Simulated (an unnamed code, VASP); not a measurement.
# Cross-check of Ga32P32H (bond-centred H in GaP) between VASP and the unnamed code, part 2 of 2

Wanted: the spread between two codes on one cell, functional and k mesh. Of the first pair: The cell is taken from a series of runs on this material, whose earlier steps may have relaxed, scaled, displaced or heated it; both programs get it as it stands.

VASP 6.6.1 and the unnamed code.

So far, gap on the k-mesh: step 4 (differences) 1.58.

**5. The unnamed code: relaxation, PBEsol**

Level of this step: the unnamed code beside VASP: Kohn-Sham DFT, plane waves, PBEsol (unnamed code).

The two programs are compared at the cell with which this relaxation starts, whose forces are those of its first step.

The structure compared here is the start of the unnamed-code relaxation; VASP solves that cell, so the two are compared at the walk's first step.

Input file input.yaml:

```yaml
relax:
  f_tol: 0.02
  max_steps: 80
  random_displacement: { amplitude: 0.02, seed: 474 }
crystal:
  lattice:
    - [10.87693885, 0.0, 0.0]
    - [0.0, 0.0, -10.87693885]
    - [0.0, 10.87693885, 0.0]
  atoms:
    - { symbol: Ga, position: [0.0, 0.0, 0.0] }
    - { symbol: Ga, position: [0.0, 0.25, 0.25] }
    - { symbol: Ga, position: [0.25, 0.0, 0.25] }
    - { symbol: Ga, position: [0.25, 0.25, 0.0] }
    - { symbol: P, position: [0.125, 0.125, 0.125] }
    - { symbol: P, position: [0.125, 0.375, 0.375] }
    - { symbol: P, position: [0.375, 0.125, 0.375] }
    - { symbol: P, position: [0.375, 0.375, 0.125] }
    - { symbol: Ga, position: [0.0, 0.0, 0.5] }
    - { symbol: Ga, position: [0.0, 0.25, 0.75] }
    - { symbol: Ga, position: [0.25, 0.0, 0.75] }
    - { symbol: Ga, position: [0.25, 0.25, 0.5] }
    - { symbol: P, position: [0.125, 0.125, 0.625] }
    - { symbol: P, position: [0.125, 0.375, 0.875] }
    - { symbol: P, position: [0.375, 0.125, 0.875] }
    - { symbol: P, position: [0.352447699, 0.352447699, 0.647552301] }
    - { symbol: Ga, position: [0.0, 0.5, 0.0] }
    - { symbol: Ga, position: [0.0, 0.75, 0.25] }
    - { symbol: Ga, position: [0.25, 0.5, 0.25] }
    - { symbol: Ga, position: [0.25, 0.75, 0.0] }
    - { symbol: P, position: [0.125, 0.625, 0.125] }
    - { symbol: P, position: [0.125, 0.875, 0.375] }
    - { symbol: P, position: [0.375, 0.625, 0.375] }
    - { symbol: P, position: [0.375, 0.875, 0.125] }
    - { symbol: Ga, position: [0.0, 0.5, 0.5] }
    - { symbol: Ga, position: [0.0, 0.75, 0.75] }
    - { symbol: Ga, position: [0.25, 0.5, 0.75] }
    - { symbol: Ga, position: [0.25, 0.75, 0.5] }
    - { symbol: P, position: [0.125, 0.625, 0.625] }
    - { symbol: P, position: [0.125, 0.875, 0.875] }
    - { symbol: P, position: [0.375, 0.625, 0.875] }
    - { symbol: P, position: [0.375, 0.875, 0.625] }
    - { symbol: Ga, position: [0.5, 0.0, 0.0] }
    - { symbol: Ga, position: [0.5, 0.25, 0.25] }
    - { symbol: Ga, position: [0.75, 0.0, 0.25] }
    - { symbol: Ga, position: [0.75, 0.25, 0.0] }
    - { symbol: P, position: [0.625, 0.125, 0.125] }
    - { symbol: P, position: [0.625, 0.375, 0.375] }
    - { symbol: P, position: [0.875, 0.125, 0.375] }
    - { symbol: P, position: [0.875, 0.375, 0.125] }
    - { symbol: Ga, position: [0.5, 0.0, 0.5] }
    - { symbol: Ga, position: [0.5, 0.25, 0.75] }
    - { symbol: Ga, position: [0.75, 0.0, 0.75] }
    - { symbol: Ga, position: [0.75, 0.25, 0.5] }
    - { symbol: P, position: [0.625, 0.125, 0.625] }
    - { symbol: P, position: [0.625, 0.375, 0.875] }
    - { symbol: P, position: [0.875, 0.125, 0.875] }
    - { symbol: P, position: [0.875, 0.375, 0.625] }
    - { symbol: Ga, position: [0.5, 0.5, 0.0] }
    - { symbol: Ga, position: [0.5, 0.75, 0.25] }
    - { symbol: Ga, position: [0.75, 0.5, 0.25] }
    - { symbol: Ga, position: [0.75, 0.75, 0.0] }
    - { symbol: P, position: [0.625, 0.625, 0.125] }
    - { symbol: P, position: [0.625, 0.875, 0.375] }
    - { symbol: P, position: [0.875, 0.625, 0.375] }
    - { symbol: P, position: [0.875, 0.875, 0.125] }
    - { symbol: Ga, position: [0.522552301, 0.522552301, 0.477447699] }
    - { symbol: Ga, position: [0.5, 0.75, 0.75] }
    - { symbol: Ga, position: [0.75, 0.5, 0.75] }
    - { symbol: Ga, position: [0.75, 0.75, 0.5] }
    - { symbol: P, position: [0.625, 0.625, 0.625] }
    - { symbol: P, position: [0.625, 0.875, 0.875] }
    - { symbol: P, position: [0.875, 0.625, 0.875] }
    - { symbol: P, position: [0.875, 0.875, 0.625] }
    - { symbol: H, position: [0.442568, 0.450578, 0.580645] }
  host:
    repeats: [2, 2, 2]
    atoms:
      - { symbol: Ga, position: [0.0, 0.0, 0.0] }
      - { symbol: Ga, position: [0.0, 0.5, 0.5] }
      # ... 6 more atoms of the perfect host
basis:
  ecutwfc: 420
  xc_grid: 2
hamiltonian:
  xc: pbesol
kpoints:
  mp_grid: { grid: [1, 1, 1], shift: [0.25, 0.25, 0.25] }
magnetization:
  spin_polarized: true
  initial_magnetization: 1
  spin_locking: { lock_magnetization: hard }
scf:
  occupations: { method: fermi_dirac, width: 0.01 }
  max_iter: 120
output:
  forces: true
  charged_corrections:
    epsilon: 10.63
    static_epsilon: 12.63
    defect_position: [0.442568, 0.450578, 0.580645]
checkpoint:
  write: "../relax1.run"
  compress: false
  write_wavefunctions: true
  write_every: 100000
```

Command:

```
> dft run input.yaml --threads 2 --pin off --max-ram 4710MiB --backend cpu --events-out ev --progress --plain --runs-dir out
```

Numbers of over 12 decimals in the logs are rounded to 6 here.

Log:

```text
[...]
Crystal: 65 atoms, lattice volume = 1286.827 Å³
Basis set: ecut = 420 eV, 25269 PW (Γ), exchange–correlation on 150×150×150 points (8 copies of the dense FFT grid, shifted against one another)
Bands: 354, of which v1, the nominal top of the filled ones, is band 289 counted from 1 (288 counted from 0)
Symmetry: 1 space group operations
k-points: 1
[...]
Starting moments: Σ|m| = 1 μB on 65 of 65 sites
[...]
- { symbol: P, position: [0.373912, 0.122087, 0.877977] }
    - { symbol: P, position: [0.349953, 0.350074, 0.652412] }
[...]
- { symbol: Ga, position: [0.521204, 0.521320, 0.475845] }
    - { symbol: Ga, position: [0.499793, 0.750941, 0.749712] }
    - { symbol: Ga, position: [0.750837, 0.499922, 0.749736] }
    - { symbol: Ga, position: [0.751984, 0.752124, 0.499346] }
    - { symbol: P, position: [0.628701, 0.628810, 0.625810] }
    - { symbol: P, position: [0.625118, 0.875317, 0.874632] }
    - { symbol: P, position: [0.875214, 0.625259, 0.874627] }
    - { symbol: P, position: [0.874976, 0.875118, 0.626001] }
    - { symbol: H, position: [0.425740, 0.426002, 0.561200] }
```

It took 9.5 min on 2 threads of Arm Neoverse V2, shared host; peak memory 2.9 GiB.

**6. VASP: single point, PBEsol, start cell, pair 2**

The same cell, functional, mesh and smearing now go to VASP, with its own data sets.

Input file INCAR:

```
SYSTEM = Ga32P32H
PREC = Accurate
ENCUT = 400
EDIFF = 1E-06
NELM = 200
ISMEAR = -1
SIGMA = 0.01
LREAL = Auto
ALGO = Normal
GGA = PS
NBANDS = 336
ISPIN = 2
MAGMOM = 0 0 0 0 0 0 0 0 0.01 0 0 0 0 0 0 0 0.01 0 0 0 0 0 0 0 0 0.01 0.01 0 0.02 0 0 0 0 0 0 0 0 0 0 0.04 0 0 0.01 0.01 0 0 0 0 0 0.01 0 0.01 0 0 0 0 0 0 0 -0 0.01 0 0 0.01 0.03
LORBIT = 11
LWAVE = .FALSE.
LCHARG = .FALSE.
ISIF = 2
ISYM = 0
NUPDOWN = 1
LASPH = .TRUE.
GGA_COMPAT = .FALSE.
NCORE = 2
```

Input file POSCAR:

```
Ga32P32H
1.0
   10.8769388502      0.0000000000      0.0000000000
    0.0000000000      0.0000000000    -10.8769388502
    0.0000000000     10.8769388502      0.0000000000
Ga P H
32 32 1
Direct
    0.0017443327      0.9999785785      0.9994186784
    0.0014326641      0.2509306191      0.2506800891
    0.2518134043      0.9997166482      0.2498885061
    0.2496490085      0.2484545548      0.9990675685
    0.0002805017      0.9999609265      0.4981831814
    0.0000409122      0.2484564855      0.7509984300
    0.2484624615      0.0009545884      0.7503253546
    0.2512591123      0.2495115618      0.4987521834
    0.0010215190      0.4988164478      0.0009679194
    0.0005330544      0.7492242176      0.2484204460
    0.2489329983      0.5009769821      0.2511349046
    0.2509429388      0.7484439429      0.0002657917
    0.9987829296      0.5011578235      0.5007478736
    0.0011877423      0.7493467705      0.7512424325
    0.2505263694      0.4994177199      0.7483372033
    0.2486004599      0.7490406182      0.4992914895
    0.5003813182      0.0003659118      0.0017611573
    0.4997805977      0.2501505283      0.2518193802
    0.7488198759      0.9990793366      0.2489319870
    0.7502775471      0.2513585888      0.0012075089
    0.4997184479      0.9985168621      0.5010497048
    0.4993766238      0.2517264313      0.7498912251
    0.7496790331      0.0004159258      0.7482379107
    0.7490813465      0.2512476201      0.5009901292
    0.5001488079      0.4994851102      0.0017589508
    0.5000658802      0.7517766821      0.2495307768
    0.7492536377      0.4994451173      0.2515862264
    0.7482975782      0.7506173485      0.9996811603
    0.5229085203      0.5212741451      0.4761746914
    0.4982052464      0.7497550655      0.7503159770
    0.7512433519      0.5007444719      0.7488683270
    0.7499188064      0.7490137724      0.5015497536
    0.1253736937      0.1256819606      0.1266662449
    0.1266705660      0.3757588469      0.3751200642
    0.3745339618      0.1266101629      0.3742442663
    0.3739949315      0.3737228880      0.1241397988
    0.1268067256      0.1251266573      0.6253172049
    0.1257358361      0.3749933742      0.8733149217
    0.3747905597      0.1244076131      0.8732718949
    0.3526751463      0.3538078179      0.6463360783
    0.1238919349      0.6254506064      0.1263964999
    0.1241782287      0.8734813288      0.3756317891
    0.3737949671      0.6249695887      0.3736114596
    0.3747535089      0.8735549708      0.1238900042
    0.1258106733      0.6243710748      0.6234741312
    0.1242666727      0.8749326562      0.8733151056
    0.3755146605      0.6233370522      0.8755921249
    0.3758504168      0.8734004237      0.6246852256
    0.6237952694      0.1240961284      0.1260547677
    0.6239137770      0.3762347161      0.3741774277
    0.8738759251      0.1244182778      0.3736662544
    0.8743469216      0.3746019037      0.1266721289
    0.6254097861      0.1260422642      0.6235416134
    0.6261058459      0.3753784090      0.8764194716
    0.8746294459      0.1259951002      0.8765011122
    0.8763819611      0.3746104539      0.6238513513
    0.6237932467      0.6258999056      0.1260558709
    0.6265501805      0.8747481374      0.3759563289
    0.8757146777      0.6241033524      0.3735625488
    0.8742418369      0.8761608511      0.1237922745
    0.6239926595      0.6263384481      0.6257582298
    0.6238167828      0.8737694613      0.8756831431
    0.8745387954      0.6251239520      0.8732243631
    0.8749378048      0.8762291607      0.6263661214
    0.4421029727      0.4508385188      0.5788852072
```

Input file KPOINTS:

```
Points of the shifted mesh
1
Reciprocal
 0.2500000000  0.2500000000  0.2500000000 1
```

The projector-augmented-wave data sets are Ga_d, P and H (PBE family, release 64).

Command:

```
> mpirun -np 8 vasp_std
```

Log:

```text
[banner, memory and clock lines left out]
running    8 mpi-ranks, on    1 nodes
[...]
[... a notice as in an earlier step ...]

 LDA part: xc-table for (Slater+PW92), standard interpolation
 POSCAR, INCAR and KPOINTS ok, starting setup
[...]
entering main loop
       N       E                     dE             d eps       ncg     rms          rms(c)
DAV:   1     0.702841536672E+04    0.70284E+04   -0.19374E+05  1352   0.220E+03
DAV:   2     0.135109959519E+04   -0.56773E+04   -0.55287E+04  1384   0.634E+02
DAV:   3    -0.143699007641E+03   -0.14948E+04   -0.13959E+04  1632   0.221E+02
DAV:   4    -0.316635920947E+03   -0.17294E+03   -0.16970E+03  1648   0.722E+01
[...]
DAV:  16    -0.318365401115E+03   -0.69661E-05   -0.78875E-05  1480   0.392E-02    0.135E-02
DAV:  17    -0.318365400274E+03    0.84087E-06   -0.13812E-05  1736   0.554E-02    0.536E-03
DAV:  18    -0.318365401185E+03   -0.91101E-06   -0.96992E-06  1368   0.113E-02
   1 F= -.31836540E+03 E0= -.31836540E+03  d E =-.477103E-11  mag=     1.0000
```

OUTCAR, selected parts (step 6):

```text
  FREE ENERGIE OF THE ION-ELECTRON SYSTEM (eV)
  ---------------------------------------------------
  free  energy   TOTEN  =      -318.3654011847 eV

  energy  without entropy=     -318.3654011847  energy(sigma->0) =     -318.36540118

 magnetization (x)
# of ion       s       p       d       tot
------------------------------------------
    1       -0.000  -0.000   0.000   0.000
    2       -0.000   0.000   0.000   0.001
    3       -0.000   0.000   0.000   0.001
    4        0.001  -0.000   0.000   0.001
    5        0.002   0.005   0.001   0.008
    6        0.001   0.000   0.000   0.001
    7        0.001  -0.000   0.000   0.001
    8        0.002  -0.002   0.004   0.003
    9        0.008   0.005   0.000   0.014
   10       -0.000  -0.000   0.000  -0.000
   11        0.001   0.000   0.000   0.002
   12        0.002   0.001   0.000   0.003
   13        0.000   0.000   0.000   0.001
[...]
--------------------------------------------------
tot          0.115   0.318   0.033   0.466

[... 1 further part left out ...]
```

The run ends at a pressure of 0.47 GPa, with forces up to 1.1 eV/Å.

**7. Comparison**

What differs besides the data sets and the points named for the pairs above, as far as they apply: VASP starts from the moments at which the unnamed code ended. Total energies have different zeros and are not compared.

Forces on 8 of the 65 atoms, those with the largest forces and the largest differences (eV/Å; atoms numbered as in POSCAR):

| atom | unnamed code x, y, z | VASP x, y, z |
| --- | --- | --- |
| Ga8 | -0.639, -0.459, 0.408 | -0.634, -0.455, 0.405 |
| Ga15 | -0.640, 0.773, -0.572 | -0.635, 0.767, -0.564 |
| Ga22 | 0.571, 0.629, 0.621 | 0.564, 0.626, 0.615 |
| P40 | 0.507, -0.108, -0.293 | 0.499, -0.100, -0.287 |
| P43 | 0.023, -0.382, -0.553 | 0.027, -0.381, -0.549 |
| P50 | 0.666, -0.404, 0.592 | 0.660, -0.401, 0.582 |
| P61 | 0.592, 0.237, -0.337 | 0.589, 0.231, -0.335 |
| H65 | -0.639, 0.359, 0.704 | -0.631, 0.350, 0.697 |

The forces differ by 2.7 meV/Å r.m.s., which is 1.1 % of the r.m.s. force of 0.238 eV/Å (both taken over all components). Moments aren't recorded for both runs of this pair, so they may hold unlike magnetic states.

**8. The unnamed code: relaxation, PBEsol**

This run makes the geometry at which the two programs are then compared.

The structure compared here is the end of the unnamed-code relaxation.

This is the run of step 5 again, met here at its other cell.

**9. VASP: single point, PBEsol, relaxed atoms in a fixed cell, pair 3**

The same cell, functional, mesh and smearing now go to VASP, with its own data sets.

INCAR is that of step 6.

Input file POSCAR:

```
Ga32P32H
1.0
   10.8769388500      0.0000000000      0.0000000000
    0.0000000000      0.0000000000    -10.8769388500
    0.0000000000     10.8769388500      0.0000000000
Ga P H
32 32 1
Direct
    0.0003369237      0.0004724950      0.0005343793
    0.0008349215      0.2506566918      0.2508107100
    0.2505001643      0.0009674219      0.2508488498
    0.2499694734      0.2500734008      0.0005916323
    0.9977815314      0.9979041629      0.4993142630
    0.9994226270      0.2494294921      0.7506305334
    0.2493199407      0.9995618757      0.7506537380
    0.2428343680      0.2429678292      0.4998246815
    0.9987494122      0.4997703994      0.0006269487
    0.0011357929      0.7503834280      0.2496346313
    0.2508230107      0.5001480682      0.2494412891
    0.2503835497      0.7504669072      0.0009314713
    0.0011156840      0.5010616481      0.5001553248
    0.0004262164      0.7503809742      0.7501445673
    0.2439494984      0.5023400901      0.7578768046
    0.2515493914      0.7516136739      0.5003453968
    0.4996312893      0.9988604210      0.0006383110
    0.5000095749      0.2509501616      0.2494298936
    0.7502640102      0.0012774450      0.2496292519
    0.7503324176      0.2505199723      0.0009274051
    0.5009373397      0.0012478788      0.5001615597
    0.5022306974      0.2440792403      0.7578710553
    0.7502210275      0.0005545487      0.7501763261
    0.7515196560      0.2516503972      0.5003124340
    0.5009259244      0.5010670438      0.0004516129
    0.5012441979      0.7541858881      0.2468972684
    0.7540458745      0.5013720717      0.2469002956
    0.7509127477      0.7510188528      0.9990377105
    0.5212036082      0.5213198008      0.4758447195
    0.4997933722      0.7509405113      0.7497115876
    0.7508366923      0.4999222408      0.7497363807
    0.7519844283      0.7521242537      0.4993462394
    0.1251509482      0.1252741520      0.1258656941
    0.1261655688      0.3756892218      0.3757078289
    0.3755707398      0.1262967522      0.3757181659
    0.3753773676      0.3755193950      0.1244071659
    0.1203162752      0.1204462261      0.6255957257
    0.1219803379      0.3740162818      0.8779640995
    0.3739118851      0.1220866339      0.8779770077
    0.3499530491      0.3500743130      0.6524124992
    0.1251376791      0.6247451108      0.1247300769
    0.1253970733      0.8751488337      0.3750630304
    0.3749860121      0.6312996707      0.3689834636
    0.3747523182      0.8767821772      0.1246717729
    0.1264032559      0.6258090249      0.6248770037
    0.1249786241      0.8745750444      0.8757846439
    0.3756188848      0.6258700129      0.8756185822
    0.3756281560      0.8763497044      0.6251335554
    0.6246251939      0.1252610241      0.1247320331
    0.6311805451      0.3751018228      0.3689733754
    0.8750590858      0.1255298164      0.3750346718
    0.8766402983      0.3749121324      0.1246426032
    0.6256769047      0.1265504621      0.6248702629
    0.6257367582      0.3757659612      0.8756196586
    0.8744360967      0.1250997336      0.8757794128
    0.8762156771      0.3757539979      0.6251242056
    0.6261824747      0.6262983986      0.1245951097
    0.6256698003      0.8763110028      0.3747547024
    0.8761637110      0.6258063166      0.3747719106
    0.8752688709      0.8753898317      0.1251370068
    0.6287013153      0.6288095293      0.6258095882
    0.6251176035      0.8753167989      0.8746316829
    0.8752139349      0.6252588942      0.8746273652
    0.8749755203      0.8751182358      0.6260012806
    0.4257398304      0.4260020101      0.5611997290
```

KPOINTS is that of step 6.

Command:

```
> mpirun -np 8 vasp_std
```

Log:

```text
[... set-up lines as in an earlier step ...]
 entering main loop
       N       E                     dE             d eps       ncg     rms          rms(c)
DAV:   1     0.700625959688E+04    0.70063E+04   -0.19384E+05  1352   0.220E+03
DAV:   2     0.132547486238E+04   -0.56808E+04   -0.55345E+04  1392   0.632E+02
DAV:   3    -0.137605222219E+03   -0.14631E+04   -0.13626E+04  1600   0.220E+02
DAV:   4    -0.317886204618E+03   -0.18028E+03   -0.17677E+03  1672   0.719E+01
[...]
DAV:  18    -0.318871522336E+03   -0.25301E-05   -0.29082E-05  1152   0.258E-02    0.298E-03
DAV:  19    -0.318871523341E+03   -0.10045E-05   -0.10804E-05  1272   0.147E-02    0.141E-03
DAV:  20    -0.318871523779E+03   -0.43889E-06   -0.37322E-06  1032   0.513E-03
   1 F= -.31887152E+03 E0= -.31887152E+03  d E =-.330267E-10  mag=     1.0000
```

From OUTCAR (step 9):

```text
  FREE ENERGIE OF THE ION-ELECTRON SYSTEM (eV)
  ---------------------------------------------------
  free  energy   TOTEN  =      -318.8715237795 eV

  energy  without entropy=     -318.8715237794  energy(sigma->0) =     -318.87152378

 magnetization (x)
# of ion       s       p       d       tot
------------------------------------------
    1        0.000   0.000   0.000   0.000
    2       -0.000   0.000   0.000   0.000
    3       -0.000   0.000   0.000   0.000
    4        0.001   0.000   0.000   0.001
    5        0.003   0.004   0.000   0.007
    6        0.001   0.000   0.000   0.002
    7        0.001   0.000   0.000   0.002
    8        0.004  -0.001   0.002   0.005
    9        0.009   0.005   0.001   0.014
   10       -0.000  -0.000   0.000   0.000
   11        0.002   0.000   0.001   0.003
   12        0.002   0.001   0.000   0.004
   13        0.000   0.000   0.000   0.001
[...]
--------------------------------------------------
tot          0.125   0.281   0.030   0.437

[... 1 part as in an earlier step ...]
```

The run ends at a pressure of 0.41 GPa, with forces up to 0.012 eV/Å.

**10. Differences**

What differs besides the data sets and the points named for the pairs above, as far as they apply: site moments are counted in spheres of each program's own size. Total energies have different zeros and are not compared.

Compared:

| quantity | unnamed code | VASP | difference |
| --- | --- | --- | --- |
| total moment, fixed by the input (μB) | 1.00 | 1.00 | 0.00 |
| moment on Ga29 (μB) | 0.02 | 0.15 | -0.12 |
| moment on P40 (μB) | 0.04 | 0.12 | -0.08 |

The largest component of a force difference here is 4 meV/Å.

**11. Summary of results**

```json
{
 "difference in gap on the k mesh (single point, PBEsol, pair 1)": "-0.0033 eV",
 "r.m.s. force difference (single point, PBEsol, start cell, pair 2)": "1.1 % of the r.m.s. force",
 "difference in moment on Ga29 (single point, PBEsol, relaxed atoms in a fixed cell, pair 3)": "-0.12 μB"
}
```

The r.m.s. force difference is 1.1 % of the r.m.s. force (single point, PBEsol, start cell, pair 2), within the 3 % picked in this series as the mark of a large difference. Such differences can come from data sets, numerical settings and the points named under the comparisons, not from the functional's error against experiment.

[Lines on the potential files, build, host, timing and source positions are cut from VASP's logs without a mark.]

[Logs are printed without paths, hosts, clocks, repeated set-up lines and the standing remarks that a program may print on its own settings, such as how far it seeks lower states.]

[Hosts, paths, dates, database ids (printed as entryN), source tags and the programs' standing remarks are cut or masked in the printed files.]

[VASP runs that did not converge can be left out without a line of their own.]
